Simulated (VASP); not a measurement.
# TaRu (Cmmm) in VASP: further runs, part 2 of 2

VASP 6.6.1. Earlier steps stand in the parts before.

**4. Single point, PBEsol (strain -0.080 along x and y, +0.080 along z)**

INCAR

```
SYSTEM = TaRu
PREC = Accurate
ENCUT = 520
EDIFF = 1E-7
ISMEAR = 0
SIGMA = 0.15
LREAL = .FALSE.
LASPH = .TRUE.
NELM = 100
ALGO = Fast
ISIF = 2
LWAVE = .FALSE.
LCHARG = .FALSE.
GGA = PS
NBANDS = 20
```

KPOINTS

```
regular mesh
0
G
  18 18 12
  0 0 0
```

POSCAR

```
TaRu
1.0
    1.5217922400     -2.1542839600      0.0000000000
    1.5217922400      2.1542839600      0.0000000000
    0.0000000000      0.0000000000      4.4954168400
Ta Ru
1 1
Direct
    0.5000000000      0.5000000000      0.5000000000
    0.0000000000      0.0000000000      0.0000000000
```

Potentials or basis: VASP PAW PBE potentials, release 64 (Ta_pv, Ru_pv).

Command:

```
> cat potpaw_PBE.64/Ta_pv/POTCAR potpaw_PBE.64/Ru_pv/POTCAR > POTCAR
> mpirun -np 1 vasp_std > vasp.out
```

OUTCAR:

```text
SYSTEM = TaRu
   PREC = Accurate
   ENCUT = 520
   EDIFF = 1E-7
   ISMEAR = 0
   LREAL = .FALSE.
   LASPH = .TRUE.
   NELM = 100
   ISIF = 2
   GGA = PS

 ion  position               nearest neighbor table
   1  0.500  0.500  0.500-   2 2.71   2 2.71   2 2.71   2 2.71   2 3.11   2 3.11   2 3.11   2 3.11

   2  0.000  0.000  0.000-   1 2.71   1 2.71   1 2.71   1 2.71   1 3.11   1 3.11   1 3.11   1 3.11

  LATTYP: Found a base centered orthorhombic cell.
 ALAT       =     3.0435844800
 B/A-ratio  =     1.4156229105
 C/A-ratio  =     1.4770139845

  Lattice vectors:

 A1 = (   1.5217922400,  -2.1542839600,   0.0000000000)
 A2 = (   1.5217922400,   2.1542839600,   0.0000000000)
 A3 = (   0.0000000000,   0.0000000000,   4.4954168400)

Analysis of symmetry for initial positions (statically):
=====================================================================
 Subroutine PRICEL returns:
 Original cell was already a primitive cell.

 Routine SETGRP: Setting up the symmetry group for a
 base centered orthorhombic supercell.

 Subroutine GETGRP returns: Found  8 space group operations
 (whereof  8 operations were pure point group operations)
 out of a pool of  8 trial point group operations.

The static configuration has the point symmetry D_2h.

Analysis of symmetry for dynamics (positions and initial velocities):
=====================================================================
 Subroutine PRICEL returns:
 Original cell was already a primitive cell.

 Routine SETGRP: Setting up the symmetry group for a
 base centered orthorhombic supercell.

 Subroutine GETGRP returns: Found  8 space group operations
 (whereof  8 operations were pure point group operations)
 out of a pool of  8 trial point group operations.

The dynamic configuration has the point symmetry D_2h.

 Subroutine INISYM returns: Found  8 space group operations
 (whereof  8 operations are pure point group operations),
 and found     1 'primitive' translations

----------------------------------------------------------------------------------------

                                     Primitive cell

  volume of cell :      29.4753

  direct lattice vectors                    reciprocal lattice vectors
     1.521792240 -2.154283960  0.000000000     0.328559962 -0.232095680  0.000000000
     1.521792240  2.154283960  0.000000000     0.328559962  0.232095680  0.000000000
     0.000000000  0.000000000  4.495416840     0.000000000  0.000000000  0.222448782

  length of vectors
     2.637572938  2.637572938  4.495416840     0.402268633  0.402268633  0.222448782

  position of ions in fractional coordinates (direct lattice)
     0.500000000  0.500000000  0.500000000
     0.000000000  0.000000000  0.000000000

  ion indices of the primitive-cell ions
   primitive index   ion index
                 1           1
                 2           2

----------------------------------------------------------------------------------------

 KPOINTS: regular mesh

Automatic generation of k-mesh.
 Grid dimensions read from file:
 generate k-points for:   18   18   12

 Generating k-lattice:

  Cartesian coordinates                     Fractional coordinates (reciprocal lattice)
     0.018253331 -0.012894204  0.000000000     0.055555556  0.000000000  0.000000000
     0.018253331  0.012894204  0.000000000     0.000000000  0.055555556  0.000000000
     0.000000000  0.000000000  0.018537398     0.000000000  0.000000000  0.083333333

  Length of vectors
     0.022348257  0.022348257  0.018537398

  Shift w.r.t. Gamma in fractional coordinates (k-lattice)
     0.000000000  0.000000000  0.000000000

 Subroutine IBZKPT returns following result:
 ===========================================

 Found    637 irreducible k-points:

 Following reciprocal coordinates:
            Coordinates               Weight
  0.000000  0.000000  0.000000      1.000000
  0.055556  0.000000  0.000000      4.000000
  0.111111  0.000000  0.000000      4.000000
  0.166667  0.000000  0.000000      4.000000
  0.222222  0.000000  0.000000      4.000000
  0.277778  0.000000  0.000000      4.000000
[... 16 lines left out ...]
 -0.277778  0.055556  0.000000      4.000000
 -0.222222  0.055556  0.000000      4.000000
 [... further k-points ...]
   k-points           NKPTS =    637   k-points in BZ     NKDIM =    637   number of bands    NBANDS=     20
   number of dos      NEDOS =    301   number of ions     NIONS =      2
   total plane-waves  NPLWV =  14400
   dimension x,y,z NGX =    20 NGY =   20 NGZ =   36
   dimension x,y,z NGXF=    40 NGYF=   40 NGZF=   72
   ions per type =               1   1
   NGX,Y,Z   is equivalent  to a cutoff of  12.61, 12.61, 13.31 a.u.
   NGXF,Y,Z  is equivalent  to a cutoff of  25.21, 25.21, 26.63 a.u.
 SYSTEM =  TaRu
   PREC   = accura    normal or accurate (medium, high low for compatibility)
   ISTART =      0    job   : 0-new  1-cont  2-samecut
   ICHARG =      2    charge: 1-file 2-atom 10-const
   ISPIN  =      1    spin polarized calculation?
   LNONCOLLINEAR =      F non collinear calculations
   LSORBIT =      F    spin-orbit coupling
   LASPH  =      T    aspherical Exc in radial PAW
   ENCUT  =  520.0 eV  38.22 Ry    6.18 a.u.   4.90  4.90  8.36*2*pi/ulx,y,z
   NELM   =    100;   NELMIN=  2; NELMDL= -5     # of ELM steps
   EDIFF  = 0.1E-06   stopping-criterion for ELM
   LREAL  =      F    real-space projection
   EDIFFG = 0.1E-05   stopping-criterion for IOM
   NSW    =      0    number of steps for IOM
   IBRION =     -1    ionic relax: 0-MD 1-quasi-New 2-CG
   NFREE  =      0    steps in history (QN), initial steepest desc. (CG)
   ISIF   =      2    stress and relaxation
   ISYM   =      2    0-nonsym 1-usesym 2-fastsym
   POTIM  = 0.5000    time-step for ionic-motion
   TEBEG  =    0.0;   TEEND  =   0.0 temperature during run
   PSTRESS=    0.0 pullay stress
   NELECT =      25.0000    total number of electrons
   NUPDOWN=      -1.0000    fix difference up-down
   EMIN   =  10.00;   EMAX   =-10.00  energy-range for DOS
   EFERMI =   0.00;   METHOD = LEGACY
   ISMEAR =     0;   SIGMA  =   0.15  broadening in eV -4-tet -1-fermi 0-gaus
   EFERMI_NEDOS =   21; number of points for ismear=-14 and -15
   IALGO  =     68    algorithm
   IMIX   =      4    mixing-type and parameters
     AMIX     =   0.40;   BMIX     =  1.00
     AMIX_MAG =   1.60;   BMIX_MAG =  1.00
  volume/ion in A,a.u.               =      14.74        99.45
  Fermi-wavevector in a.u.,A,eV,Ry     =   1.549656  2.928426 32.673505  2.401435
  Thomas-Fermi vector in A             =   2.654432
   LORBIT       =      0    0 simple, 1 ext, 2 COOP (PROOUT), +10 PAW based schemes
   GGA     = PS    functional components
   LHFCALC =     F    Hartree Fock is set to
   AEXX    =    0.0000 exact exchange contribution
   IVDW    =     0    specifies the selected vdW correction
   LEPSILON=     F    determine dielectric tensor
   LRPA    =     F    only Hartree local field effects (RPA)
 non-spin polarized calculation
 RMM-DIIS sequential band-by-band and
 Gauss-broadening in eV      SIGMA  =   0.15
  energy-cutoff  :      520.00
  volume of cell :       29.48
 maximum number of plane-waves:       810
   NGX =  9   NGY =  9   NGZ = 17

 number of electron      24.9999991 magnetization

 Free energy of the ion-electron system (eV)
  ---------------------------------------------------
  ext. energy  EPLUGINS =         0.00000000
  ---------------------------------------------------
  free energy    TOTEN  =       -22.66818940 eV

  energy without entropy =      -22.64084409  energy(sigma->0) =      -22.65451674

 E-fermi :   9.6426     XC(G=0): -13.7888

 val. band max:        9.6405787211   @ k =   0.4444   0.1667   0.1667
 cond. band min:       9.6427592197   @ k =   0.5000   0.0556   0.3333
 fundamental gap:      0.0021804986
 Fermi energy:         9.6426061118

 k-point     1 :       0.0000    0.0000    0.0000
  band No.  band energies     occupation
      1     -33.2245      2.00000
      2     -32.9521      2.00000
      3     -32.7499      2.00000
      4     -24.6015      2.00000
      5     -23.7325      2.00000
      6     -23.4283      2.00000
[... 12 lines left out ...]
     19      20.9812      0.00000
     20      22.8401      0.00000

 k-point     2 :       0.0556    0.0000    0.0000
  band No.  band energies     occupation
      1     -33.2210      2.00000
      2     -32.9629      2.00000
      3     -32.7618      2.00000
      4     -24.5963      2.00000
      5     -23.7649      2.00000
      6     -23.4585      2.00000
[... 498 lines left out ...]
 k-point    24 :      -0.2222    0.0556    0.0000
  band No.  band energies     occupation
      1     -33.1797      2.00000
      2     -33.1515      2.00000
      3     -32.8520      2.00000
      4     -24.5242      2.00000
      5     -24.3335      2.00000
      6     -23.6176      2.00000
[... 12 lines left out ...]
     19      20.0456      0.00000
     20      20.2201      0.00000

 [... further k-points ...]
[... 5 lines left out ...]
  --------------------------------------------------------------------------------------
  -------------------------------------------------------------------------------------
  Total        2.8510285      5.6852165     -0.7387252      0.0000000      0.0000000      0.0000000
  in kB      154.9722225    309.0290519    -40.1545905      0.0000000      0.0000000      0.0000000
  external PRESSURE =     141.2822280 kB  Pullay stress =       0.0000000 kB

 VOLUME and BASIS-vectors are now :
 -----------------------------------------------------------------------------
  energy-cutoff  :      520.00
  volume of cell :       29.48
      direct lattice vectors                 reciprocal lattice vectors
     1.521792240 -2.154283960  0.000000000     0.328559962 -0.232095680  0.000000000
     1.521792240  2.154283960  0.000000000     0.328559962  0.232095680  0.000000000
     0.000000000  0.000000000  4.495416840     0.000000000  0.000000000  0.222448782

 POSITION                                       TOTAL-FORCE (eV/Angst)
 -----------------------------------------------------------------------------------
      1.52179      0.00000      2.24771        -0.000000      0.000000      0.000000
      0.00000      0.00000      0.00000         0.000000     -0.000000      0.000000
 -----------------------------------------------------------------------------------
    total drift:                                0.000000      0.000000      0.000000

  FREE ENERGIE OF THE ION-ELECTRON SYSTEM (eV)
  ---------------------------------------------------
  free  energy   TOTEN  =       -22.6681893956 eV

  energy  without entropy=      -22.6408440940  energy(sigma->0) =      -22.65451674
```

stdout:

```text
POSCAR found type information on POSCAR TaRu
 POSCAR found :  2 types and       2 ions
 scaLAPACK will be used
 -----------------------------------------------------------------------------
|                                                                             |
|                                                                             |
|     You enforced a specific xc type in the INCAR file but a different       |
|     I HOPE YOU KNOW WHAT YOU ARE DOING!                                     |
|                                                                             |
 -----------------------------------------------------------------------------

 LDA part: xc-table for (Slater+PW92), standard interpolation
 POSCAR, INCAR and KPOINTS ok, starting setup
 FFT: planning ... GRIDC
 FFT: planning ... GRID_SOFT
 FFT: planning ... GRID
 WAVECAR not read
 entering main loop
WARNING in EDDRMM: call to ZHEGV failed, returncode =   8  4     19
WARNING in EDDRMM: call to ZHEGV failed, returncode =   8  4     20
```

Run time: 4.9 min. Hardware: 1 thread of Intel Xeon 6975P-C, shared host; peak memory 0.46 GiB.

What came out:

| Property | Result |
| --- | --- |
| Free energy | -22.6682 eV |
| Pressure | 14.1 GPa |

Stress tensor (GPa, compression positive):
```
15.50  0.00  0.00
 0.00 30.90  0.00
 0.00  0.00 -4.02
```

Caveat: the cell differs from its parent crystal (strain -0.080 along x and y, +0.080 along z); the PAW data sets were made with another functional, which shifts forces and pressure a little; spin-orbit coupling is left out, which moves the levels of the heavy elements.

**5. Summary**

| cell | further INCAR settings | gap on the mesh (eV) | pressure (GPa) |
| --- | --- | --- | --- |
| a = 2.638, b = 2.638, c = 4.162 Å, angles 90.0, 90.0, 109.5°, 2 atoms | ALGO = Fast; EDIFF = 1e-06; NBANDS = 20 | none | 43.6 |
| a = 2.638, b = 2.638, c = 4.329 Å, angles 90.0, 90.0, 109.5°, 2 atoms | ALGO = Fast; EDIFF = 1e-07; NBANDS = 20 | none | 27.1 |
| a = 2.638, b = 2.638, c = 4.495 Å, angles 90.0, 90.0, 109.5°, 2 atoms | ALGO = Fast; EDIFF = 1e-07; NBANDS = 20 | none | 14.1 |

Alike in all rows: task single point; level PBEsol; potentials or basis VASP PAW PBE potentials, release 64 (Ta_pv, Ru_pv); no spin polarisation; k mesh 18 × 18 × 12; cutoff (eV) 520; smearing gaussian 0.15 eV.

Caveats: the PAW data sets were made with another functional, which shifts forces and pressure a little; spin-orbit coupling is left out, which moves the levels of the heavy elements.

Absolute energies hang on the potentials; compare differences alone.
